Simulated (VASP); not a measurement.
# Pd (Im-3m) in VASP: single point with PBEsol

Aim: the single point of Pd with PBEsol.

Everything below comes from runs of VASP 6.6.1. Logs are shortened: lines on timing, memory, paths and dates and some standing lists are left out, and cuts for length are marked.

### 1 The crystal as given

Symmetry: Im-3m, No. 229, cubic system. The conventional cell has a = 3.145 Å, b = 3.145 Å, c = 3.145 Å, α = 90.00°, β = 90.00°, γ = 90.00°. Pd (site symmetry m-3m) is surrounded by 8 Pd at 2.72 Å.

This isn't the form of Pd at room conditions, which is fcc.

### 2 Single point, PBEsol, non-collinear spin, zero start, spin-orbit coupling

File INCAR:

```
SYSTEM = Pd
PREC = Accurate ; ENCUT = 520
EDIFF = 1E-7 ; ISMEAR = -1
SIGMA = 0.05 ; LREAL = .FALSE.
LASPH = .TRUE. ; NELM = 150
ALGO = Normal ; ISIF = 2
LWAVE = .FALSE. ; LCHARG = .TRUE.
MAGMOM = 0 0 0 ; LORBIT = 11
LSORBIT = .TRUE. ; GGA_COMPAT = .FALSE.
LORBMOM = .TRUE. ; LMAXMIX = 4
GGA = PS ; LVHAR = .TRUE.
NBANDS = 21
```

File KPOINTS:

```
regular mesh
0
G
  12 12 12
  0 0 0
```

File POSCAR:

```
Pd
1.0
   -1.5722810000      1.5722810000      1.5722810000
    1.5722810000     -1.5722810000      1.5722810000
    1.5722810000      1.5722810000     -1.5722810000
Pd
1
Direct
    0.0000000000      0.0000000000      0.0000000000
```

Potentials or basis: VASP PAW PBE potentials, release 64 (Pd).

Launch:

```
$ cat potpaw_PBE.64/Pd/POTCAR > POTCAR
$ mpirun -np 1 vasp_ncl > vasp.out
```

OUTCAR:

```text
SYSTEM = Pd
   PREC = Accurate
   ENCUT = 520
   EDIFF = 1E-7
   ISMEAR = -1
   LREAL = .FALSE.
   LASPH = .TRUE.
   NELM = 150
   ISIF = 2
   LORBIT = 11
   LSORBIT = .TRUE.
   GGA = PS

 ion  position               nearest neighbor table
   1  0.000  0.000  0.000-

  LATTYP: Found a body centered cubic cell.
 ALAT       =     3.1445620000

  Lattice vectors:

 A1 = (  -1.5722810000,   1.5722810000,   1.5722810000)
 A2 = (   1.5722810000,  -1.5722810000,   1.5722810000)
 A3 = (   1.5722810000,   1.5722810000,  -1.5722810000)

Analysis of symmetry for initial positions (statically):
=====================================================================
 Subroutine PRICEL returns:
 Original cell was already a primitive cell.

 Routine SETGRP: Setting up the symmetry group for a
 body centered cubic supercell.

 Subroutine GETGRP returns: Found 48 space group operations
 (whereof 48 operations were pure point group operations)
 out of a pool of 48 trial point group operations.

The static configuration has the point symmetry O_h .

Analysis of symmetry for dynamics (positions and initial velocities):
=====================================================================
 Subroutine PRICEL returns:
 Original cell was already a primitive cell.

 Routine SETGRP: Setting up the symmetry group for a
 body centered cubic supercell.

 Subroutine GETGRP returns: Found 48 space group operations
 (whereof 48 operations were pure point group operations)
 out of a pool of 48 trial point group operations.

The dynamic configuration has the point symmetry O_h .

Analysis of structural, dynamic, and magnetic symmetry:
=====================================================================
 Subroutine PRICEL returns:
 Original cell was already a primitive cell.

 Routine SETGRP: Setting up the symmetry group for a
 body centered cubic supercell.

 Subroutine GETGRP returns: Found 48 space group operations
 (whereof 48 operations were pure point group operations)
 out of a pool of 48 trial point group operations.

The overall configuration has the point symmetry O_h .

 Subroutine INISYM returns: Found 48 space group operations
 (whereof 48 operations are pure point group operations),
 and found     1 'primitive' translations

----------------------------------------------------------------------------------------

                                     Primitive cell

  volume of cell :      15.5471

  direct lattice vectors                    reciprocal lattice vectors
    -1.572281000  1.572281000  1.572281000     0.000000000  0.318009313  0.318009313
     1.572281000 -1.572281000  1.572281000     0.318009313  0.000000000  0.318009313
     1.572281000  1.572281000 -1.572281000     0.318009313  0.318009313  0.000000000

  length of vectors
     2.723270576  2.723270576  2.723270576     0.449733083  0.449733083  0.449733083

  position of ions in fractional coordinates (direct lattice)
     0.000000000  0.000000000  0.000000000

  ion indices of the primitive-cell ions
   primitive index   ion index
                 1           1

----------------------------------------------------------------------------------------

 KPOINTS: regular mesh

Automatic generation of k-mesh.
 Grid dimensions read from file:
 generate k-points for:   12   12   12

 Generating k-lattice:

  Cartesian coordinates                     Fractional coordinates (reciprocal lattice)
     0.000000000  0.026500776  0.026500776     0.083333333  0.000000000  0.000000000
     0.026500776  0.000000000  0.026500776     0.000000000  0.083333333  0.000000000
     0.026500776  0.026500776  0.000000000     0.000000000  0.000000000  0.083333333

  Length of vectors
     0.037477757  0.037477757  0.037477757

  Shift w.r.t. Gamma in fractional coordinates (k-lattice)
     0.000000000  0.000000000  0.000000000

 Subroutine IBZKPT returns following result:
[... 41 lines left out ...]
   ISTART =      0    job   : 0-new  1-cont  2-samecut
   ICHARG =      2    charge: 1-file 2-atom 10-const
   ISPIN  =      1    spin polarized calculation?
   LNONCOLLINEAR =      T non collinear calculations
   LSORBIT =      T    spin-orbit coupling
   LASPH  =      T    aspherical Exc in radial PAW
   ENCUT  =  520.0 eV  38.22 Ry    6.18 a.u.   5.06  5.06  5.06*2*pi/ulx,y,z
   NELM   =    150;   NELMIN=  2; NELMDL= -5     # of ELM steps
   EDIFF  = 0.1E-06   stopping-criterion for ELM
   LREAL  =      F    real-space projection
   EDIFFG = 0.1E-05   stopping-criterion for IOM
   NSW    =      0    number of steps for IOM
   IBRION =     -1    ionic relax: 0-MD 1-quasi-New 2-CG
   NFREE  =      0    steps in history (QN), initial steepest desc. (CG)
   ISIF   =      2    stress and relaxation
   ISYM   =      2    0-nonsym 1-usesym 2-fastsym
   POTIM  = 0.5000    time-step for ionic-motion
   TEBEG  =    0.0;   TEEND  =   0.0 temperature during run
   PSTRESS=    0.0 pullay stress
   NELECT =      10.0000    total number of electrons
   NUPDOWN=      -1.0000    fix difference up-down
   EMIN   =  10.00;   EMAX   =-10.00  energy-range for DOS
   EFERMI =   0.00;   METHOD = LEGACY
   ISMEAR =    -1;   SIGMA  =   0.05  broadening in eV -4-tet -1-fermi 0-gaus
   EFERMI_NEDOS =   21; number of points for ismear=-14 and -15
   IALGO  =     38    algorithm
   IMIX   =      4    mixing-type and parameters
     AMIX     =   0.40;   BMIX     =  1.00
     AMIX_MAG =   1.60;   BMIX_MAG =  1.00
  volume/ion in A,a.u.               =      15.55       104.92
  Fermi-wavevector in a.u.,A,eV,Ry     =   1.413160  2.670485 27.171123  1.997021
  Thomas-Fermi vector in A             =   2.534834
   LORBIT       =     11    0 simple, 1 ext, 2 COOP (PROOUT), +10 PAW based schemes
   GGA     = PS    functional components
   LHFCALC =     F    Hartree Fock is set to
   AEXX    =    0.0000 exact exchange contribution
   IVDW    =     0    specifies the selected vdW correction
   LEPSILON=     F    determine dielectric tensor
   LRPA    =     F    only Hartree local field effects (RPA)
  energy-cutoff  :      520.00
  volume of cell :       15.55
 maximum number of plane-waves:       860
   NGX = 11   NGY = 11   NGZ = 11

 number of electron      10.0000000 magnetization       0.0000000      0.0000000      0.0000000

 number of electron      10.0000005 magnetization      -0.0000000      0.0000000      0.0000000

 number of electron      10.0000005 magnetization       0.0000000     -0.0000000     -0.0000000

 Free energy of the ion-electron system (eV)
  ---------------------------------------------------
  ext. energy  EPLUGINS =         0.00000000
  ---------------------------------------------------
  free energy    TOTEN  =        -5.92547223 eV

  energy without entropy =       -5.91509781  energy(sigma->0) =       -5.92028502

 E-fermi :   8.7545     XC(G=0): -13.0519

 val. band max:        8.7447430206   @ k =  -0.2500   0.2500   0.1667
 cond. band min:       8.8121266043   @ k =  -0.4167   0.4167   0.4167
 fundamental gap:      0.0673835837
 Fermi energy:         8.7544976758

 k-point     1 :       0.0000    0.0000    0.0000
  band No.  band energies     occupation
      1       1.9273      1.00000
      2       1.9273      1.00000
      3       5.8887      1.00000
      4       5.8887      1.00000
      5       5.8887      1.00000
      6       5.8887      1.00000
[... 565 lines left out ...]
     20      32.7443      0.00000
     21      35.2898      0.00000

 [... further k-points ...]
[... 5 lines left out ...]
  --------------------------------------------------------------------------------------
  -------------------------------------------------------------------------------------
  Total       -0.9844511     -0.9844511     -0.9844511     -0.0000000      0.0000000      0.0000000
  in kB     -101.4505132   -101.4505132   -101.4505132     -0.0000000      0.0000000      0.0000000
  external PRESSURE =    -101.4505132 kB  Pullay stress =       0.0000000 kB

 VOLUME and BASIS-vectors are now :
 -----------------------------------------------------------------------------
  energy-cutoff  :      520.00
  volume of cell :       15.55
      direct lattice vectors                 reciprocal lattice vectors
    -1.572281000  1.572281000  1.572281000     0.000000000  0.318009313  0.318009313
     1.572281000 -1.572281000  1.572281000     0.318009313  0.000000000  0.318009313
     1.572281000  1.572281000 -1.572281000     0.318009313  0.318009313  0.000000000

 POSITION                                       TOTAL-FORCE (eV/Angst)
 -----------------------------------------------------------------------------------
      0.00000      0.00000      0.00000         0.000000     -0.000000      0.000000
 -----------------------------------------------------------------------------------
    total drift:                                0.000000      0.000000      0.000000

  FREE ENERGIE OF THE ION-ELECTRON SYSTEM (eV)
  ---------------------------------------------------
  free  energy   TOTEN  =        -5.9254722279 eV

  energy  without entropy=       -5.9150978080  energy(sigma->0) =       -5.92028502

 orbital moment (x)

 # of ion     p       d       tot
 ----------------------------------------
  1        -0.000  -0.000  -0.000
 ----------------------------------------
           -0.000  -0.000  -0.000

 orbital moment (y)

 # of ion     p       d       tot
 ----------------------------------------
  1         0.000   0.000   0.000
 ----------------------------------------
            0.000   0.000   0.000

 orbital moment (z)

 # of ion     p       d       tot
 ----------------------------------------
  1         0.000   0.000   0.000
 ----------------------------------------
            0.000   0.000   0.000

 Spin-Orbit-Coupling matrix elements

 Ion:    1  E_soc:     -0.0818468
 l=   1
     0.0000000    -0.0023115    -0.0023115
    -0.0023115     0.0000000    -0.0023115
    -0.0023115    -0.0023115     0.0000000
 l=   2
     0.0000000    -0.0026749     0.0000000    -0.0026749    -0.0086548
    -0.0026749     0.0000000    -0.0064911    -0.0026749    -0.0021637
     0.0000000    -0.0064911     0.0000000    -0.0064911     0.0000000
    -0.0026749    -0.0026749    -0.0064911     0.0000000    -0.0021637
    -0.0086548    -0.0021637     0.0000000    -0.0021637     0.0000000
 l=   3
     0.0000000     0.0000000     0.0000000     0.0000000     0.0000000     0.0000000     0.0000000
     0.0000000     0.0000000     0.0000000     0.0000000     0.0000000     0.0000000     0.0000000
     0.0000000     0.0000000     0.0000000     0.0000000     0.0000000     0.0000000     0.0000000
     0.0000000     0.0000000     0.0000000     0.0000000     0.0000000     0.0000000     0.0000000
     0.0000000     0.0000000     0.0000000     0.0000000     0.0000000     0.0000000     0.0000000
     0.0000000     0.0000000     0.0000000     0.0000000     0.0000000     0.0000000     0.0000000
     0.0000000     0.0000000     0.0000000     0.0000000     0.0000000     0.0000000     0.0000000

 total charge

# of ion       s       p       d       tot
------------------------------------------
    1        0.456   0.424   8.449   9.329

 magnetization (x)

# of ion       s       p       d       tot
------------------------------------------
    1        0.000   0.000  -0.000   0.000

 magnetization (y)

# of ion       s       p       d       tot
------------------------------------------
    1        0.000  -0.000  -0.000   0.000

 magnetization (z)

# of ion       s       p       d       tot
------------------------------------------
    1       -0.000  -0.000  -0.000  -0.000
```

Run time: 43 s. Hardware: 1 thread of Intel Xeon Platinum 8259CL at 2.50GHz (Skylake/Cascade Lake), shared host; peak memory 0.18 GiB.

Results:

* Free energy: -5.9255 eV
* Pressure: -10.1 GPa
* Net moment: 0.00 μB per cell
* Valence electrons inside the program's atomic spheres: Pd 9.33

Moments on the atoms (μB; x, y, z):
```
Pd  0.00 0.00 0.00
```

Caveat: the PAW data sets were made with another functional, which shifts forces and pressure a little.
